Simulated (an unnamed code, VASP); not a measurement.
**CrAgSe2 in two plane-wave programs**

Wanted: the spread between two codes on one cell, functional and k mesh.

Program: the unnamed code. Level of theory: plane waves, with VASP 6.6.1 beside it; single point at PBEsol, DFT+U and relaxation of the atoms at LDA, DFT+U. Results are calculated unless marked as measured.

## 1. The structure

Symmetry: R3m, No. 160, trigonal system. The conventional cell has a = 3.682 Å, b = 3.682 Å, c = 21.230 Å, α = 90.00°, β = 90.00°, γ = 120.00°. Nearest to Ag lie 4 Se at 2.46 to 2.85 Å. Nearest to Se lie 3 Cr at 2.46 Å and 3 Ag at 2.85 Å. Nearest to Se lie 1 Ag at 2.46 Å and 3 Cr at 2.59 Å. Cr has 6 Se at 2.46 to 2.59 Å nearest. Farther neighbours and most contacts between anions are not listed.

Coordinates:

```xyz
4
Lattice="1.8410 1.0629 7.0767 -1.8410 1.0629 7.0767 0.0000 -2.1258 7.0767" Properties=species:S:1:pos:R:3 pbc="T T T"
Ag    0.0000    0.0000   18.0880
Se    0.0000    0.0000    5.8383
Se    0.0000    0.0000   15.6253
Cr    0.0000    0.0000    0.0000
```

## 2. VASP: single point, PBEsol, DFT+U

With cell and atoms fixed, the geometry can't cause a difference; cores, projectors, grids and the points listed under the comparison can.

Lines of VASP's logs that name or quote its potential files are left out.

Input file INCAR:

```
SYSTEM = CrAgSe2
PREC = Accurate
ENCUT = 400
EDIFF = 1E-05
NELM = 100
ISMEAR = 0
SIGMA = 0.05
LREAL = .FALSE.
ALGO = Normal
GGA = PS
NBANDS = 27
ISPIN = 2
MAGMOM = 0 0 0 3
LDAU = .TRUE.
LDAUTYPE = 2
LDAUL = 2 -1 2
LDAUU = 5 0 3.7
LDAUJ = 0 0 0
LDAUPRINT = 1
LASPH = .TRUE.
LMAXMIX = 4
LORBIT = 11
LWAVE = .FALSE.
LCHARG = .FALSE.
KPAR = 8
```

Input file POSCAR:

```
CrAgSe2
1.0
    1.8410000000      1.0629018456      7.0766666667
   -1.8410000000      1.0629018456      7.0766666667
    0.0000000000     -2.1258036912      7.0766666667
Ag Se Cr
1 2 1
Direct
    0.8520000000      0.8520000000      0.8520000000
    0.2750000000      0.2750000000      0.2750000000
    0.7360000000      0.7360000000      0.7360000000
    0.0000000000      0.0000000000      0.0000000000
```

Input file KPOINTS:

```
Automatic mesh
0
Gamma
10 10 10
0 0 0
```

Potentials, in the order of the species: Ag, Se and Cr_pv (PBE family, release 64).

Started as:

```bash
$ mpirun -np 8 vasp_std
```

Numbers of over 12 decimals in the logs are rounded to 6 here.

Output:

```text
[banner, memory and clock lines left out]
running    8 mpi-ranks, on    1 nodes
 distrk:  each k-point on    1 cores,    8 groups
 distr:  one band on    1 cores,    1 groups

 POSCAR found type information on POSCAR AgSeCr
 POSCAR found :  3 types and       4 ions
|                                                                             |
|           W    W    AA    RRRRR   N    N  II  N    N   GGGG   !!!           |
|           W    W   A  A   R    R  NN   N  II  NN   N  G    G  !!!           |
|           W    W  A    A  R    R  N N  N  II  N N  N  G       !!!           |
|           W WW W  AAAAAA  RRRRR   N  N N  II  N  N N  G  GGG   !            |
|           WW  WW  A    A  R   R   N   NN  II  N   NN  G    G                |
|           W    W  A    A  R    R  N    N  II  N    N   GGGG   !!!           |
|                                                                             |
|     For optimal performance we recommend to set                             |
|       NCORE = 2 up to number-of-cores-per-socket                            |
|     NCORE specifies how many cores store one orbital (NPAR=cpu/NCORE).      |
|     This setting can greatly improve the performance of VASP for DFT.       |
|     The default, NCORE=1 might be grossly inefficient on modern             |
|     multi-core architectures or massively parallel machines. Do your        |
|     Unfortunately you need to use the default for GW and RPA                |
|     calculations (for HF NCORE is supported but not extensively tested      |
|     yet).                                                                   |
|                                                                             |

|                                                                             |
|               ----> ADVICE to this user running VASP <----                  |
|                                                                             |
|     You enforced a specific xc type in the INCAR file but a different       |
|     [... a line on the potential file left out ...]
|     I HOPE YOU KNOW WHAT YOU ARE DOING!                                     |
|                                                                             |

 LDA part: xc-table for (Slater+PW92), standard interpolation
 POSCAR, INCAR and KPOINTS ok, starting setup
 FFT: planning ... GRIDC
 FFT: planning ... GRID_SOFT
 FFT: planning ... GRID
 WAVECAR not read
 entering main loop
       N       E                     dE             d eps       ncg     rms          rms(c)
DAV:   1     0.221509742095E+03    0.22151E+03   -0.15287E+04 13928   0.100E+03
DAV:   2    -0.697319919057E+01   -0.22848E+03   -0.21848E+03 13243   0.274E+02
DAV:   3    -0.188044617042E+02   -0.11831E+02   -0.11653E+02 15249   0.655E+01
DAV:   4    -0.189735470394E+02   -0.16909E+00   -0.16883E+00 14856   0.780E+00
DAV:   5    -0.189779449822E+02   -0.43979E-02   -0.43955E-02 16779   0.121E+00    0.137E+01
DAV:   6    -0.194860638835E+02   -0.50812E+00   -0.20146E+01 13955   0.371E+01    0.142E+01
DAV:   7    -0.185094724632E+02    0.97659E+00   -0.56327E+00 14695   0.326E+01    0.550E+00
DAV:   8    -0.185548050427E+02   -0.45333E-01   -0.41460E-01 14049   0.364E+00    0.283E+00
DAV:   9    -0.185654511178E+02   -0.10646E-01   -0.77505E-02 15597   0.229E+00    0.624E-01
DAV:  10    -0.185678866304E+02   -0.24355E-02   -0.14155E-02 15845   0.782E-01    0.217E-01
DAV:  11    -0.185681883775E+02   -0.30175E-03   -0.10350E-03 15318   0.182E-01    0.123E-01
DAV:  12    -0.185682668488E+02   -0.78471E-04   -0.20152E-04 15754   0.110E-01    0.639E-02
DAV:  13    -0.185682914622E+02   -0.24613E-04   -0.71819E-05 14009   0.737E-02    0.311E-02
DAV:  14    -0.185683039542E+02   -0.12492E-04   -0.17813E-05 10756   0.265E-02    0.133E-02
DAV:  15    -0.185683049804E+02   -0.10262E-05   -0.29385E-06  7236   0.146E-02
   1 F= -.18568305E+02 E0= -.18568260E+02  d E =-.899241E-04  mag=     3.0000
```

Parts of OUTCAR (step 2):

```text
ion  position               nearest neighbor table
   1  0.852  0.852  0.852-   3 2.46   2 2.85   2 2.85   2 2.85   4 3.14
   2  0.275  0.275  0.275-   4 2.46   4 2.46   4 2.46   1 2.85   1 2.85   1 2.85
   3  0.736  0.736  0.736-   1 2.46   4 2.59   4 2.59   4 2.59
   4  0.000  0.000  0.000-   2 2.46   2 2.46   2 2.46   3 2.59   3 2.59   3 2.59   1 3.14

  LATTYP: Found a trigonal (rhomboedric) cell.
 ALAT       =     7.3890630289
 COS(alpha) =     0.8758465391

 Subroutine GETGRP returns: Found  6 space group operations
 (whereof  6 operations were pure point group operations)

The static configuration has the point symmetry C_3v.

 Found    116 irreducible k-points:

   k-points           NKPTS =    116   k-points in BZ     NKDIM =    116   number of bands    NBANDS=     27

   dimension x,y,z NGX =    48 NGY =   48 NGZ =   48
   dimension x,y,z NGXF=    96 NGYF=   96 NGZF=   96

   ENCUT  =  400.0 eV  29.40 Ry    5.42 a.u.  12.05 12.05 12.05*2*pi/ulx,y,z

   NELECT =      35.0000    total number of electrons

 k-points in reciprocal lattice and weights: Automatic mesh
   0.00000000  0.00000000  0.00000000       0.001
   0.10000000  0.00000000  0.00000000       0.006
   0.20000000  0.00000000  0.00000000       0.006
   0.30000000  0.00000000 -0.00000000       0.006
   0.40000000  0.00000000 -0.00000000       0.006
   0.50000000  0.00000000 -0.00000000       0.003
   0.10000000  0.10000000  0.00000000       0.006
   0.20000000  0.10000000  0.00000000       0.012
   0.30000000  0.10000000 -0.00000000       0.012
[...]
-0.0000 -0.2077  0.0000  0.0000  0.7715

spin component  2

  0.0827  0.0000  0.0000  0.0707 -0.0000
  0.0000  0.1315  0.0000  0.0000  0.0707
  0.0000  0.0000  0.0319  0.0000  0.0000
  0.0707  0.0000  0.0000  0.1315 -0.0000
 -0.0000  0.0707  0.0000 -0.0000  0.0827

 occupancies and eigenvectors

  o =  0.0319  v =  0.0000  0.0000  0.0000  0.0000  0.0000  0.0000 -0.0000 -1.0000  0.0000  0.0000      0.0000  0.0000  0.0000  0.0000  0.0000  0.0000  0.0000  0.0000  0.0000  0.0000
  o =  0.0324  v =  0.0000  0.0000  0.0000  0.0000  0.0000 -0.8143  0.0000  0.0000  0.5805 -0.0000      0.0000  0.0000  0.0000  0.0000  0.0000  0.0000  0.0000  0.0000  0.0000  0.0000
  o =  0.0324  v =  0.0000  0.0000  0.0000  0.0000  0.0000  0.0000 -0.5805  0.0000 -0.0000  0.8143      0.0000  0.0000  0.0000  0.0000  0.0000  0.0000  0.0000  0.0000  0.0000  0.0000
  o =  0.1819  v =  0.0000  0.0000  0.0000  0.0000  0.0000 -0.5805  0.0000 -0.0000 -0.8143  0.0000      0.0000  0.0000  0.0000  0.0000  0.0000  0.0000  0.0000  0.0000  0.0000  0.0000
  o =  0.1819  v =  0.0000  0.0000  0.0000  0.0000  0.0000  0.0000 -0.8143 -0.0000 -0.0000 -0.5805      0.0000  0.0000  0.0000  0.0000  0.0000  0.0000  0.0000  0.0000  0.0000  0.0000
  o =  0.4563  v = -0.5502  0.0000 -0.0000 -0.8350 -0.0000  0.0000  0.0000  0.0000  0.0000  0.0000      0.0000  0.0000  0.0000  0.0000  0.0000  0.0000  0.0000  0.0000  0.0000  0.0000
  o =  0.4563  v =  0.0000  0.8350 -0.0000  0.0000  0.5502  0.0000  0.0000  0.0000  0.0000  0.0000      0.0000  0.0000  0.0000  0.0000  0.0000  0.0000  0.0000  0.0000  0.0000  0.0000
  o =  0.9074  v =  0.0000 -0.0000 -1.0000  0.0000  0.0000  0.0000  0.0000  0.0000  0.0000  0.0000      0.0000  0.0000  0.0000  0.0000  0.0000  0.0000  0.0000  0.0000  0.0000  0.0000
  o =  0.9083  v = -0.8350  0.0000  0.0000  0.5502  0.0000  0.0000  0.0000  0.0000  0.0000  0.0000      0.0000  0.0000  0.0000  0.0000  0.0000  0.0000  0.0000  0.0000  0.0000  0.0000
  o =  0.9083  v =  0.0000 -0.5502  0.0000  0.0000  0.8350  0.0000  0.0000  0.0000  0.0000  0.0000      0.0000  0.0000  0.0000  0.0000  0.0000  0.0000  0.0000  0.0000  0.0000  0.0000

 average (electrostatic) potential at core
       1 -72.7618       2 -53.2235       3 -52.7844       4 -71.3125

 E-fermi :   5.0888

 spin component 1
 k-point     1 :       0.0000    0.0000    0.0000
  band No.  band energies     occupation
    ...
     15       2.4015      1.00000
     16       2.4015      1.00000
     17       3.9755      1.00000
     18       5.0635      0.76233
     19       5.0635      0.76233
     20       6.4484      0.00000
     21       7.0456      0.00000
     22       7.0456      0.00000
     23       9.8478      0.00000
     24      10.4403      0.00000
    ...

 k-point     2 :       0.1000    0.0000    0.0000
  band No.  band energies     occupation
    ...
     15       2.3186      1.00000
     16       2.3342      1.00000
     17       4.1864      1.00000
     18       4.3626      1.00000
     19       4.9671      0.99971
     20       6.3555      0.00000
     21       6.9577      0.00000
     22       7.1370      0.00000
     23      10.4371      0.00000
     24      10.4423      0.00000
    ...

 k-point     3 :       0.2000    0.0000    0.0000
  band No.  band energies     occupation
    ...
     15       2.1202      1.00000
     16       2.2756      1.00000
     17       3.4668      1.00000
     18       4.4365      1.00000
     19       4.6555      1.00000
     20       5.5650      0.00000
     21       6.8121      0.00000
     22       7.8894      0.00000
     23      10.4389      0.00000
     24      10.5931      0.00000
    ...

 k-point     4 :       0.3000    0.0000   -0.0000
  band No.  band energies     occupation
    ...
     15       1.9413      1.00000
     16       2.2346      1.00000
     17       2.9711      1.00000
     18       3.9579      1.00000
     19       4.1695      1.00000
     20       5.5411      0.00000
     21       6.7206      0.00000
     22       8.5670      0.00000
     23      10.0635      0.00000
     24      10.4391      0.00000
    ...

 k-point     5 :       0.4000    0.0000   -0.0000
  band No.  band energies     occupation
    ...
     15       2.1383      1.00000
     16       2.2812      1.00000
     17       2.6270      1.00000
     18       3.3476      1.00000
     19       3.6496      1.00000
     20       5.7504      0.00000
     21       6.6745      0.00000
     22       8.9218      0.00000
     23       9.5797      0.00000
     24      10.0731      0.00000
    ...

 k-point     6 :       0.5000    0.0000   -0.0000
  band No.  band energies     occupation
    ...
     15       2.3611      1.00000
     16       2.4902      1.00000
     17       2.5934      1.00000
     18       2.8470      1.00000
     19       3.3636      1.00000
     20       5.8495      0.00000
     21       6.6594      0.00000
     22       8.7811      0.00000
     23       9.5866      0.00000
     24       9.9085      0.00000
    ...

  Total        0.8331338      0.8331338      0.1180510      0.0000000     -0.0000000     -0.0000000
  in kB       16.0656536     16.0656536      2.2764244      0.0000000     -0.0000000     -0.0000000
  external PRESSURE =      11.4692439 kB  Pullay stress =       0.0000000 kB

  energy-cutoff  :      400.00
  volume of cell :       83.09
      direct lattice vectors                 reciprocal lattice vectors
     1.841000000  1.062901846  7.076666667     0.271591526  0.156803441  0.047103156
    -1.841000000  1.062901846  7.076666667    -0.271591526  0.156803441  0.047103156
     0.000000000 -2.125803691  7.076666667     0.000000000 -0.313606882  0.047103156

 POSITION                                       TOTAL-FORCE (eV/Angst)
 -----------------------------------------------------------------------------------
      0.00000      0.00000     18.08796         0.000000      0.000000      0.459487
      0.00000      0.00000      5.83825         0.000000      0.000000     -1.539361
      0.00000      0.00000     15.62528         0.000000     -0.000000     -0.789862
      0.00000      0.00000      0.00000         0.000000     -0.000000      1.869736
 -----------------------------------------------------------------------------------
    total drift:                                0.000000      0.000000     -0.000149

  FREE ENERGIE OF THE ION-ELECTRON SYSTEM (eV)
  ---------------------------------------------------
  free  energy   TOTEN  =       -18.5683049804 eV

  energy  without entropy=      -18.5682150563  energy(sigma->0) =      -18.56826002

 total charge
# of ion       s       p       d       tot
------------------------------------------
    1        0.307   0.203   9.479   9.988
    2        1.447   2.431   0.042   3.920
    3        1.447   2.378   0.035   3.860
    4        0.279   6.274   4.071  10.625
--------------------------------------------------
tot          3.480  11.285  13.628  28.393

 magnetization (x)
# of ion       s       p       d       tot
------------------------------------------
    1       -0.004  -0.004  -0.009  -0.016
    2       -0.007  -0.121   0.012  -0.116
    3       -0.007  -0.176   0.006  -0.178
    4        0.038   0.041   3.166   3.245
--------------------------------------------------
tot          0.020  -0.259   3.175   2.936

[... 6 further parts left out ...]
```

The run ends at a pressure of 1.15 GPa, with forces up to 1.9 eV/Å.

(Continued in part 2 of 3.)

[Lines on the potential files, build, host, timing and source positions are cut from VASP's logs without a mark.]

[Logs are printed without paths, hosts, clocks, repeated set-up lines and the standing remarks that a program may print on its own settings, such as how far it seeks lower states.]

[Hosts, paths, dates, database ids (printed as entryN), source tags and the programs' standing remarks are cut or masked in the printed files.]
